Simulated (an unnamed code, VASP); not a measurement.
## Cross-check of MoP between VASP and the unnamed code

Wanted: the spread between two codes on one cell, functional and k mesh. Of the first pair: The cell is taken from a series of runs on this material, whose earlier steps may have relaxed, scaled, displaced or heated it; both programs get it as it stands.

Main program and level: unnamed code; plane waves, with VASP 6.6.1 beside it; LDA.

## Step 1: The structure

Symmetry: P-6m2, No. 187, hexagonal system. Conventional cell: a = 3.191 Å, b = 3.191 Å, c = 3.157 Å, α = 90.00°, β = 90.00°, γ = 120.00°. Nearest to Mo lie 6 P at 2.43 Å. P has 6 Mo at 2.43 Å nearest. Farther neighbours are not listed.

## Step 2: unnamed code: relaxation of cell and atoms, LDA

The unnamed code runs on its default PAW (the set named soft_2) files.

The relaxed volume is the usual yardstick between codes: in a stiff, nearly cubic crystal its relative difference is about their pressure difference at one cell divided by the bulk modulus.

Input file input.yaml:

```yaml
crystal:
  lattice:
    - [3.1906851582, 0.0, 0.0]
    - [-1.5953425791, 2.7632144024, 0.0]
    - [0.0, 0.0, 3.1574604091]
  atoms:
    - { symbol: Mo, position: [0.0, 0.0, 0.0] }
    - { symbol: P, position: [0.3333333333, 0.6666666667, 0.5] }
kpoints:
  mp_grid: { grid: [18, 18, 16] }
hamiltonian:
  xc: lda
scf:
  occupations: { method: fermi_dirac, width: 0.15 }
output:
  forces: true
  stress: true
  eigenvalues: true
relax:
  adjacent_minimum: "off"
  f_tol: 0.001
  max_steps: 60
  cell: { stress_tol: 0.01 }
```

Launch:

```console
> dft run input.yaml --threads 4 --pin off --max-ram 14336MiB --backend cpu --events-out ev --progress --plain --runs-dir out
```

Numbers of over 12 decimals in the logs are rounded to 6 here.

Output:

```text
Engine: dft, aarch64-unknown-linux-gnu
Pseudopotentials: kind: paw
Pseudopotential: Mo, paw, valence charge 14, recommended cutoff 420 eV (normal), Mo.paw
Pseudopotential: P, paw, valence charge 5, recommended cutoff 420 eV (normal), P.paw
Functional definition: SPW92
  exchange = slater_x
  correlation = pw_c
Crystal: 2 atoms, lattice volume = 27.838 Å³
Basis set: ecut = 420 eV, 551 PW (Γ)
Bands: 14, of which v1, the nominal top of the filled ones, is band 10 counted from 1 (9 counted from 0)
Symmetry: 12 space group operations
Space group: P-6m2 (ITA 187), of the structure as read, at distance tolerance 3.0e-5 Å
k-points: 333 of 5184 (time reversal used)
Non-local potential: Mo, projectors of the file, l = 0: 3, l = 1: 2, l = 2: 2, l = 3: 1
Non-local potential: P, projectors of the file, l = 0: 2, l = 1: 2, l = 2: 2
PAW form: soft (Blöchl's): semilocal exchange-correlation on the pseudo side does not see the compensation charge
PAW frozen core: Mo, regenerated for the run's functional, and the local potential with it (the file was generated under x = pbe(κ = 0.804, μ = 0.219515), c = pbe(β = 0.066725))
PAW frozen core: P, regenerated for the run's functional, and the local potential with it (the file was generated under x = pbe(κ = 0.804, μ = 0.219515), c = pbe(β = 0.066725))
PAW one-centre angular grid: Mo, 590 points (default); XC on 64 Gauss nodes
PAW one-centre angular grid: P, 110 points (default); XC on 64 Gauss nodes
Initial density: superposition of atomic densities (neutral atoms: chi_scale 0, normalization atom), corrected by the library's trained network
Initial wavefunctions: pseudopotential atomic-orbital guess
Functional: x = slater, c = lda
SCF iter   1: F=—  HF=-5570.415237 eV  |F-HF|=—  |Δ(HF+E_count)|=         —  Δρ=8.97e-3  dr2=8.57e-3  ethr=1.77e-3  ⟨swp⟩=5.0  Hψ=27376  notcnv=0
preconditioner: auto → none  [metal: Δε(μ)=0.005 eV  Ē_g=9.029 eV  σ=0.150 eV  W_gap=0.01  n_scr=8 (ndim 8)  ℏωp=23.3 eV  f_vac=0.000  D(μ)=0.76/eV (n_scr^D=2)  sad-step TF]
SCF iter   2: F=—  HF=-5570.414443 eV  |F-HF|=—  |Δ(HF+E_count)|=   7.95e-4  Δρ=5.09e-3  dr2=3.10e-3  ethr=4.51e-5  ⟨swp⟩=1.0  Hψ=7328  notcnv=0
SCF iter   3: F=—  HF=-5570.414047 eV  |F-HF|=—  |Δ(HF+E_count)|=   3.96e-4  Δρ=2.90e-4  dr2=1.72e-5  ethr=1.63e-5  ⟨swp⟩=2.5  Hψ=6367  notcnv=0
SCF iter   4: F=—  HF=-5570.414042 eV  |F-HF|=—  |Δ(HF+E_count)|=   4.19e-6  Δρ=7.03e-5  dr2=6.79e-7  ethr=9.07e-8  ⟨swp⟩=2.0  Hψ=7667  notcnv=0
iter 5 did not close the SCF: its close was put off for the readings that it lacked (scf_convergence_deferred on its scf_iter line)
SCF iter   5: F=-5570.414042 eV  HF=-5570.414042 eV  |F-HF|=2.82e-8  |Δ(HF+E_count)|=   1.54e-7  Δρ=1.83e-5  dr2=5.16e-8  ethr=3.57e-9  ⟨swp⟩=2.9  Hψ=8128  notcnv=0
SCF iter   6: F=-5570.414042 eV  HF=-5570.414042 eV  |F-HF|=3.41e-9  |Δ(HF+E_count)|=   1.36e-8  Δρ=4.41e-6  dr2=4.56e-9  ethr=2.72e-10  ⟨swp⟩=2.1  Hψ=15560  notcnv=0
SCF 1 converged in 6 iterations: F = -5570.414042 eV  dr2 = 4.56e-9
  greatest PAW one-centre occupation: 0.999 electrons in one spin orbital (limit 2), on the Mo atom at site 0 (counted from 0), in its partial waves of l = 0
relax step   1: F+E_penalty+E_count = -5570.41404221 eV  Δ(F+E_penalty+E_count) = +0.000e0 eV  max|allowed force component| = 3.701e-17 eV/Å  Δτ_max = 0.0000 Å  P = +0.224 GPa  Ω = 27.838 Å³  (6 SCF iters, dr2 threshold 1.00e-7 eV, accepted)
[...]
relax step   3: F+E_penalty+E_count = -5570.41410575 eV  Δ(F+E_penalty+E_count) = -6.353e-5 eV  max|allowed force component| = 2.776e-17 eV/Å  Δτ_max = 0.0000 Å  P = +0.013 GPa  Ω = 27.870 Å³  energy of the carried Pulay correction = -7.774e-6 eV  (6 SCF iters, accepted)
[...]
relax step   4: F+E_penalty+E_count = -5570.41410557 eV  Δ(F+E_penalty+E_count) = +1.803e-7 eV  max|allowed force component| = 1.388e-17 eV/Å  Δτ_max = 0.0000 Å  P = +0.003 GPa  Ω = 27.871 Å³  energy of the carried Pulay correction = -8.027e-6 eV  (6 SCF iters, dr2 threshold 1.12e-9 eV, accepted)
[...]
relax step   5: F+E_penalty+E_count = -5570.41411409 eV  Δ(F+E_penalty+E_count) = -8.522e-6 eV  max|allowed force component| = 1.388e-17 eV/Å  Δτ_max = 0.0000 Å  P = +0.003 GPa  Ω = 27.871 Å³  stress off target by 4.34e-3 GPa  SCF on the basis re-selected at this cell (its energy is not comparable with the rows above)  (8 SCF iters)
basis re-selected at this cell: Δ(F+E_penalty+E_count) = -8.522e-6 eV, ΔP = +0.001 GPa vs the last step (what re-selecting the basis moved, of the pressure what is left beyond the Pulay correction that the steps carried, after the strain that the cell walked since its last selection, with what the two solves' SCF thresholds leave and, on support functions, any second-order correction that the steps lacked; it is no m [...]
SCF converged after 8 iterations
Free energy (F): -5570.414114 eV
Harris-Foulkes:  -5570.414114 eV  (|F-HF|=0.00e0)
Internal energy: -5570.357301 eV  (E = F + TS)
E sigma→0 (E₀):  -5570.385707 eV
Entropy (-TS):   -0.056813 eV (-28.407 meV/atom)
Fermi energy:    17.628756 eV
--- Per-component energies (eV) ---
  E_band       = -55.877594
  E_kinetic    = 520.254748
  E_local      = -1011.772885  (includes V_loc(G=0)·N_el)
  E_nonlocal   = 183.041545
  E_hartree    = 351.432342
  E_xc         = -247.056917
  E_vxc        = -294.051582  (∫ρ·V_xc dr)
  E_paw        = -3629.922289  (= ΣΔE_a)
  E_vpaw       = -156.214137  (= ΣTr[D̂ρ^β])
  E_aug_tail   = 0.000032  (compensation charges beyond the density's cutoff)
  E_ewald      = -1736.924045
  E_core_change = 0.590168  (= ΣΔE_core)
  E_smearing   = -0.056813  (= −TS)
  E_closure    = -0.000000  (closes the sum)
  Σ components = -5570.414114   (vs F -5570.414114, Δ=0.00e0)
--- Forces (eV/Å), atoms counted from 1 ---
  atom   1  Mo    -0.00000000     0.00000000    -0.00000000
  atom   2  P     -0.00000000     0.00000000    -0.00000000
  max |Σ_I F_I| component: 1.20e-16 eV/Å
--- Stress (GPa, compression-positive) ---
        0.002926       0.000000       0.000000
        0.000000       0.002926      -0.000000
       -0.000000      -0.000000       0.004339
  P = ⅓ Tr σ = 0.0034 GPa (0.034 kbar)
--- Band table (eV; the first three rows and the last of 333) ---
  k-point 0: bands = [... 6 lower, 14.2001, 14.2001, 16.9882, 17.9140, 17.9140, 21.8785, 21.8785, 23.2066]
  k-point 1: bands = [... 6 lower, 14.2312, 14.2312, 16.9423, 17.7343, 17.7343, 22.0308, 22.0308, 23.2592]
  k-point 2: bands = [... 6 lower, 14.3213, 14.3213, 16.8903, 17.3045, 17.3045, 22.2970, 22.2970, 23.4098]
  k-point 332: bands = [... 6 lower, 11.8237, 14.4082, 16.2367, 19.2061, 21.1257, 21.9546, 22.0219, 22.7323]
--- Relaxed structure (4 steps of the walk, 3 accepted, 1 SCFs on fresh bases) ---
  F+E_penalty+E_count = -5570.41411409 eV   max|allowed force component| = 1.388e-17 eV/Å   (the final SCF, on the basis selected at the relaxed cell)
  cell:  # Å, volume = 27.8712 Å³
    - [3.193910, 1.790376176998546e-19, 0]
    - [-1.596955, 2.766008, 0]
    - [0, 0, 3.154851]
  atoms:
    - { symbol: Mo, position: [0, -3.700743415524894e-17, 0] }
    - { symbol: P, position: [0.333333, 0.666667, 0.500000] }
```

Elapsed: 18 s, on 4 threads of Arm Neoverse V1, shared host; peak memory 0.48 GiB.

## Step 3: VASP: relaxation of cell and atoms, LDA

The same cell, functional (in two slightly different forms), mesh and smearing now go to VASP, with its own data sets.

Lines of VASP's logs that name or quote its potential files are left out.

Input file INCAR:

```
SYSTEM = MoP
PREC = Accurate
ENCUT = 500
EDIFF = 1E-07
NELM = 120
ISMEAR = -1
SIGMA = 0.15
LREAL = .FALSE.
ALGO = Normal
GGA = CA
NBANDS = 15
LASPH = .TRUE.
LORBIT = 11
LWAVE = .FALSE.
LCHARG = .FALSE.
ISIF = 3
IBRION = 2
NSW = 80
EDIFFG = -0.005
GGA_COMPAT = .FALSE.
NELMIN = 4
KPAR = 2
```

Input file POSCAR:

```
MoP
1.0
    3.1906850000      0.0000000000      0.0000000000
   -1.5953430000      2.7632140000      0.0000000000
    0.0000000000      0.0000000000      3.1574600000
Mo P
1 1
Direct
    0.0000000000      0.0000000000      0.0000000000
    0.3333334981      0.6666667873      0.5000000000
```

Input file KPOINTS:

```
Automatic mesh
0
Gamma
18 18 16
0 0 0
```

Potentials, in the order of the species: Mo_sv and P (LDA family, release 64).

Launch:

```console
> mpirun -np 2 vasp_std
```

Output:

```text
[banner, memory and clock lines left out]
running    2 mpi-ranks, on    1 nodes
 distrk:  each k-point on    1 cores,    2 groups
 distr:  one band on    1 cores,    1 groups

 POSCAR found type information on POSCAR MoP
 POSCAR found :  2 types and       2 ions
 LDA part: xc-table for (Slater(with rela. corr.)+CA(PZ))
 , standard interpolation
 POSCAR, INCAR and KPOINTS ok, starting setup
 FFT: planning ... GRIDC
 FFT: planning ... GRID_SOFT
 FFT: planning ... GRID
 WAVECAR not read
 entering main loop
       N       E                     dE             d eps       ncg     rms          rms(c)
DAV:   1     0.122135623838E+03    0.12214E+03   -0.97219E+03 10014   0.118E+03
DAV:   2    -0.180290334924E+02   -0.14016E+03   -0.13689E+03 11852   0.334E+02
DAV:   3    -0.207472889925E+02   -0.27183E+01   -0.26937E+01 12210   0.456E+01
DAV:   4    -0.207604101393E+02   -0.13121E-01   -0.13119E-01 12083   0.354E+00
DAV:   5    -0.207605184874E+02   -0.10835E-03   -0.10835E-03 12356   0.309E-01    0.239E+01
DAV:   6    -0.198086831788E+02    0.95184E+00   -0.39015E+00 11215   0.178E+01    0.541E+00
DAV:   7    -0.197646808108E+02    0.44002E-01   -0.18913E-01 10396   0.423E+00    0.441E+00
DAV:   8    -0.197492220756E+02    0.15459E-01   -0.35319E-02 12769   0.139E+00    0.579E-01
DAV:   9    -0.197489531044E+02    0.26897E-03   -0.93515E-04 10795   0.253E-01    0.219E-01
DAV:  10    -0.197489080376E+02    0.45067E-04   -0.21949E-04 12594   0.143E-01    0.355E-02
DAV:  11    -0.197489070658E+02    0.97179E-06   -0.84155E-06 10858   0.287E-02    0.148E-02
DAV:  12    -0.197489070782E+02   -0.12364E-07   -0.35388E-07 12768   0.508E-03
   1 F= -.19748907E+02 E0= -.19720689E+02  d E =-.197489E+02
[...]
2 F= -.19748159E+02 E0= -.19719417E+02  d E =0.748108E-03
[...]
3 F= -.19749180E+02 E0= -.19720785E+02  d E =-.272462E-03
 curvature:  -0.17 expect dE=-0.141E-04 dE for cont linesearch -0.749E-08
 trial: gam= 0.05694 g(F)=  0.865E-43 g(S)=  0.826E-04 ort =-0.838E-05 (trialstep = 0.868E+00)
 search vector abs. value=  0.869E-04
 bond charge predicted
       N       E                     dE             d eps       ncg     rms          rms(c)
DAV:   1    -0.197494541917E+02   -0.27465E-03   -0.95412E-03 10116   0.997E-01    0.895E-02
DAV:   2    -0.197492593422E+02    0.19485E-03   -0.28410E-04 11866   0.152E-01    0.399E-02
DAV:   3    -0.197492125868E+02    0.46755E-04   -0.11714E-04 11922   0.889E-02    0.869E-03
DAV:   4    -0.197492125486E+02    0.38210E-07   -0.28758E-06 10844   0.152E-02    0.508E-03
DAV:   5    -0.197492125018E+02    0.46794E-07   -0.15922E-07 11012   0.330E-03
   4 F= -.19749213E+02 E0= -.19720759E+02  d E =-.329618E-04
 trial-energy change:   -0.000033  1 .order   -0.000034   -0.000071    0.000004
 step:   0.8182(harm=  0.8206)  dis= 0.00000  next Energy=   -19.749213 (dE=-0.331E-04)
 reached required accuracy - stopping structural energy minimisation
```

From OUTCAR (step 3):

```text
ion  position               nearest neighbor table
   1  0.000  0.000  0.000-   2 2.43   2 2.43   2 2.43   2 2.43   2 2.43   2 2.43
   2  0.333  0.667  0.500-   1 2.43   1 2.43   1 2.43   1 2.43   1 2.43   1 2.43

  LATTYP: Found a hexagonal cell.
 ALAT       =     3.1906850000
 C/A-ratio  =     0.9895868755

 Subroutine GETGRP returns: Found 12 space group operations
 (whereof 12 operations were pure point group operations)

The static configuration has the point symmetry D_3h.

 Found    333 irreducible k-points:

   k-points           NKPTS =    333   k-points in BZ     NKDIM =    333   number of bands    NBANDS=     15

   dimension x,y,z NGX =    24 NGY =   24 NGZ =   24
   dimension x,y,z NGXF=    48 NGYF=   48 NGZF=   48

   ENCUT  =  500.0 eV  36.75 Ry    6.06 a.u.   5.82  5.82  5.76*2*pi/ulx,y,z

   NELECT =      19.0000    total number of electrons

 k-points in reciprocal lattice and weights: Automatic mesh
   0.00000000  0.00000000  0.00000000       0.000
   0.05555556  0.00000000  0.00000000       0.001
   0.11111111  0.00000000  0.00000000       0.001
   0.16666667  0.00000000  0.00000000       0.001
   0.22222222  0.00000000  0.00000000       0.001
   0.27777778 -0.00000000  0.00000000       0.001
   0.33333333  0.00000000  0.00000000       0.001
   0.38888889 -0.00000000  0.00000000       0.001
   0.44444444  0.00000000  0.00000000       0.001
[...]
0.33333333  0.27777778  0.50000000       0.002
   0.33333333  0.33333333  0.50000000       0.000

 average (electrostatic) potential at core
       1 -69.5798       2 -77.9663

 E-fermi :  12.2504

 k-point     1 :       0.0000    0.0000    0.0000
  band No.  band energies     occupation
    ...
      5      -1.8067      2.00000
      6       7.8634      2.00000
      7       8.8250      2.00000
      8       8.8250      2.00000
      9      11.6094      1.97252
     10      12.5351      0.26074
     11      12.5351      0.26073
     12      16.4888      0.00000
     13      16.4888      0.00000
     14      17.8354      0.00000
    ...

 k-point     2 :       0.0556    0.0000    0.0000
  band No.  band energies     occupation
    ...
      5      -1.7476      2.00000
      6       7.8465      2.00000
      7       8.7584      2.00000
      8       8.8769      2.00000
      9      11.1986      1.99820
     10      12.5105      0.30026
     11      12.9907      0.01428
     12      16.2240      0.00000
     13      16.3679      0.00000
     14      18.0504      0.00000
    ...

 k-point     3 :       0.1111    0.0000    0.0000
  band No.  band energies     occupation
    ...
      5      -1.5732      2.00000
      6       7.7243      2.00000
      7       8.6549      2.00000
      8       9.0293      2.00000
      9      10.5741      1.99997
     10      12.4406      0.43930
     11      13.7434      0.00010
     12      15.5997      0.00000
     13      16.0581      0.00000
     14      18.5936      0.00000
    ...

  Total       -0.0007712     -0.0007712      0.0033184      0.0000000      0.0000000      0.0000000
  in kB       -0.0442233     -0.0442233      0.1902755      0.0000000      0.0000000      0.0000000
  external PRESSURE =       0.0339430 kB  Pullay stress =       0.0000000 kB

  energy-cutoff  :      500.00
  volume of cell :       27.94
      direct lattice vectors                 reciprocal lattice vectors
     3.196741298 -0.000000001  0.000000000     0.312818557  0.180605952  0.000000000
    -1.598371151  2.768458907 -0.000000000     0.000000000  0.361211791  0.000000000
     0.000000000 -0.000000000  3.157226345     0.000000000  0.000000000  0.316733706

 POSITION                                       TOTAL-FORCE (eV/Angst)
 -----------------------------------------------------------------------------------
      1.59837      2.76846     -0.00000        -0.000000      0.000000      0.000000
     -0.00000      1.84564      1.57861         0.000000     -0.000000      0.000000
 -----------------------------------------------------------------------------------
    total drift:                               -0.000036     -0.000048     -0.000000

  FREE ENERGIE OF THE ION-ELECTRON SYSTEM (eV)
  ---------------------------------------------------
  free  energy   TOTEN  =       -19.7492125018 eV

  energy  without entropy=      -19.6923053468  energy(sigma->0) =      -19.72075892

 reached required accuracy - stopping structural energy minimisation

 total charge
# of ion       s       p       d       tot
------------------------------------------
    1        2.284   6.206   4.195  12.684
    2        1.018   1.535   0.000   2.553
--------------------------------------------------
tot          3.301   7.741   4.195  15.237

[... 3 further parts left out ...]
```

CONTCAR:

```
MoP
   1.00000000000000
     3.1967412982915206   -0.0000000010968614    0.0000000000000000
    -1.5983711510447292    2.7684589072091779   -0.0000000000000000
     0.0000000000000000   -0.0000000000000000    3.1572263448509470
  Mo              P
     1     1
Direct
     1.0000000000000000    1.0000000000000000    0.0000000000000000
     0.3333334981000036    0.6666667873000023    0.5000000000000000
```

## Step 4: Comparison

Known differences besides the potentials themselves: the two LDA forms differ slightly; the cutoff is 420 eV in the unnamed code and 500 eV in VASP; VASP's log shows a relativistic correction to its local exchange, the unnamed code's none; the unnamed code adds a Pulay correction to the stress that steers its cell, VASP none. Total energies have different zeros and are not compared.

The two programs side by side:

```tsv
quantity	unnamed code	VASP	difference
volume (Å³)	27.87	27.94	-0.25 %
edge a after relaxation, in the typed setting (Å)	3.194	3.197	-0.09 %
edge c after relaxation, in the typed setting (Å)	3.155	3.157	-0.07 %
```

[end of part 1 of 2]

[Lines on the potential files, build, host, timing and source positions are cut from VASP's logs without a mark.]

[Logs are printed without paths, hosts, clocks, repeated set-up lines and the standing remarks that a program may print on its own settings, such as how far it seeks lower states.]

[Hosts, paths, dates, database ids (printed as entryN), source tags and the programs' standing remarks are cut or masked in the printed files.]

[VASP runs that did not converge can be left out without a line of their own.]
